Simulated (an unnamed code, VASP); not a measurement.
**NbInO4 (P2/c) in two plane-wave programs**

One calculation is typed for both programs; each brings its own data sets. How far apart do they land? The cell is taken from a series of runs on this material, whose earlier steps may have relaxed, scaled, displaced or heated it; both programs get it as it stands.

Method: plane waves, with VASP 6.6.1 beside it; PBE0 form with 10 % exact exchange, in the unnamed code.

## 1. Starting point

The cell holds 48 atoms: 8 Nb, 8 In and 32 O. Cell: a = 9.189 Å, b = 9.094 Å, c = 9.189 Å, α = 115.9°, β = 101.8°, γ = 111.5°.

## 2. VASP: single point, PBE0 form with 10 % exact exchange

With cell and atoms fixed, the geometry can't cause a difference; cores, projectors, grids and the points listed under the comparison can.

Lines of VASP's logs that name or quote its potential files are left out.

The run reads the wave functions of an earlier VASP run, which isn't shown here.

File INCAR:

```
SYSTEM = NbInO4
PREC = Accurate
ENCUT = 520
EDIFF = 1E-06
NELM = 100
ISMEAR = 0
SIGMA = 0.01
LREAL = Auto
ALGO = Normal
LHFCALC = .TRUE.
AEXX = 0.1
GGA = PE
LASPH = .TRUE.
NBANDS = 233
PRECFOCK = Fast
LORBIT = 11
LWAVE = .FALSE.
LCHARG = .FALSE.
ISIF = 2
```

File POSCAR:

```
NbInO4
1.0
   -4.9331953100      5.7962844100      5.1484400500
    4.7660224600     -5.7962844100      5.1367808200
    4.9331953100      5.7962844100     -5.1484400500
Nb In O
8 8 32
Direct
    0.2854527753      0.3750000000      0.9104527753
    0.2854527753      0.8750000000      0.4104527753
    0.7854527753      0.3750000000      0.4104527753
    0.7854527753      0.8750000000      0.9104527753
    0.2145472247      0.1250000000      0.0895472247
    0.2145472247      0.6250000000      0.5895472247
    0.7145472247      0.1250000000      0.5895472247
    0.7145472247      0.6250000000      0.0895472247
    0.0339256397      0.1250000000      0.4089256397
    0.0339256397      0.6250000000      0.9089256397
    0.5339256397      0.1250000000      0.9089256397
    0.5339256397      0.6250000000      0.4089256397
    0.4660743603      0.3750000000      0.5910743603
    0.4660743603      0.8750000000      0.0910743603
    0.9660743603      0.3750000000      0.0910743603
    0.9660743603      0.8750000000      0.5910743603
    0.3915807543      0.3309986610      0.3189507377
    0.3915807543      0.8309986610      0.8189507377
    0.8915807543      0.3309986610      0.8189507377
    0.8915807543      0.8309986610      0.3189507377
    0.2379520767      0.4190013390      0.5605820933
    0.2379520767      0.9190013390      0.0605820933
    0.7379520767      0.4190013390      0.0605820933
    0.7379520767      0.9190013390      0.5605820933
    0.1084192457      0.1690013390      0.6810492623
    0.1084192457      0.6690013390      0.1810492623
    0.6084192457      0.1690013390      0.1810492623
    0.6084192457      0.6690013390      0.6810492623
    0.2620479233      0.0809986610      0.4394179067
    0.2620479233      0.5809986610      0.9394179067
    0.7620479233      0.0809986610      0.9394179067
    0.7620479233      0.5809986610      0.4394179067
    0.1682414548      0.3263946672      0.0549706806
    0.1682414548      0.8263946672      0.5549706806
    0.6682414548      0.3263946672      0.5549706806
    0.6682414548      0.8263946672      0.0549706806
    0.4785760134      0.4236053328      0.8418467876
    0.4785760134      0.9236053328      0.3418467876
    0.9785760134      0.4236053328      0.3418467876
    0.9785760134      0.9236053328      0.8418467876
    0.3317585452      0.1736053328      0.9450293194
    0.3317585452      0.6736053328      0.4450293194
    0.8317585452      0.1736053328      0.4450293194
    0.8317585452      0.6736053328      0.9450293194
    0.0214239866      0.0763946672      0.1581532124
    0.0214239866      0.5763946672      0.6581532124
    0.5214239866      0.0763946672      0.6581532124
    0.5214239866      0.5763946672      0.1581532124
```

File KPOINTS:

```
Automatic mesh
0
Gamma
1 1 1
0 0 0
```

The projector-augmented-wave data sets are Nb_sv, In_d and O (PBE family, release 64).

Launch:

```console
export OMP_NUM_THREADS=3
mpirun -np 1 vasp_gam
```

Numbers of over 12 decimals in the logs are rounded to 6 here.

Log:

```text
[banner, memory and clock lines left out]
running    1 mpi-ranks, on    1 nodes
[...]
Offloading initialized ...    1 GPUs detected
[...]
LDA part: xc-table for (Slater+PW92), standard interpolation
 found WAVECAR, reading the header
 POSCAR, INCAR and KPOINTS ok, starting setup
[...]
reading WAVECAR
 the WAVECAR file was read successfully
 initial charge from wavefunction
 entering main loop
       N       E                     dE             d eps       ncg     rms          rms(c)
DAV:   1    -0.416327384399E+03   -0.41633E+03   -0.23708E+00   668   0.516E+00    0.510E+00
DAV:   2    -0.416124571919E+03    0.20281E+00   -0.64276E-01   652   0.287E+00    0.394E+00
DAV:   3    -0.416142745081E+03   -0.18173E-01   -0.83656E-02   692   0.689E-01    0.310E+00
DAV:   4    -0.416138324608E+03    0.44205E-02   -0.18488E-02   628   0.416E-01    0.196E+00
[...]
DAV:  11    -0.416138287363E+03   -0.24567E-05   -0.91648E-07   260   0.457E-03    0.600E-02
DAV:  12    -0.416138288810E+03   -0.14471E-05   -0.55376E-07   260   0.406E-03    0.361E-02
DAV:  13    -0.416138289755E+03   -0.94466E-06   -0.45385E-07   260   0.342E-03
   1 F= -.41613829E+03 E0= -.41613829E+03  d E =-.121363-162
```

Hardware: 1 × NVIDIA H100 80GB HBM3 (shared with other runs) with 1 MPI rank × 3 threads of AMD EPYC 7R13 (Zen 3), shared host.

Parts of OUTCAR (step 2):

```text
  Total       13.5424189     11.7438074     12.5886807      0.0000000      0.0000000      0.0158517
  in kB       37.5245326     32.5407807     34.8818305      0.0000000      0.0000000      0.0439234
  external PRESSURE =      34.9823813 kB  Pullay stress =       0.0000000 kB

 POSITION                                       TOTAL-FORCE (eV/Angst)
 -----------------------------------------------------------------------------------
      4.87051      4.75820     -1.29148         0.000000      0.089907      0.000000
      4.78692     -1.03808      3.85113         0.000000      0.089907      0.000000
     -0.06269      4.75820      3.85696         0.000000      0.089907      0.000000
      4.78692      4.75820      3.85113         0.000000      0.089907      0.000000
     -0.02090      1.03808      1.28565        -0.000000     -0.089907     -0.000000
      4.82871      1.03808      1.27982        -0.000000     -0.089907     -0.000000
     -0.02090      6.83437      1.28565        -0.000000     -0.089907     -0.000000
     -0.10448      1.03808      6.42826        -0.000000     -0.089907     -0.000000
      2.44570      1.84236     -1.28857         0.000000     -0.052063     -0.000000
      7.29531      1.84236     -1.29440         0.000000     -0.052063     -0.000000
      2.44570      7.63864     -1.28857         0.000000     -0.052063     -0.000000
      2.36211      1.84236      3.85404         0.000000     -0.052063     -0.000000
      2.40391      3.95393      1.28274         0.000000      0.052063     -0.000000
      2.32032     -1.84236      6.42535         0.000000      0.052063     -0.000000
[...]
-----------------------------------------------------------------------------------
    total drift:                                0.000039     -0.000223     -0.000001

  FREE ENERGIE OF THE ION-ELECTRON SYSTEM (eV)
  ---------------------------------------------------
  free  energy   TOTEN  =      -416.1382897546 eV

  energy  without entropy=     -416.1382897546  energy(sigma->0) =     -416.13828975

[... 3 further parts left out ...]
[key lines of the parts left out:]
E-fermi :   4.4032
```

The k-mesh is coarse for unscreened exact exchange, which converges slowly with it.

(Part 1 of 2 ends here.)

[Lines on the potential files, build, host, timing and source positions are cut from VASP's logs without a mark.]

[Logs are printed without paths, hosts, clocks, repeated set-up lines and the standing remarks that a program may print on its own settings, such as how far it seeks lower states.]

[Hosts, paths, dates, database ids (printed as entryN), source tags and the programs' standing remarks are cut or masked in the printed files.]

[VASP runs that did not converge can be left out without a line of their own.]
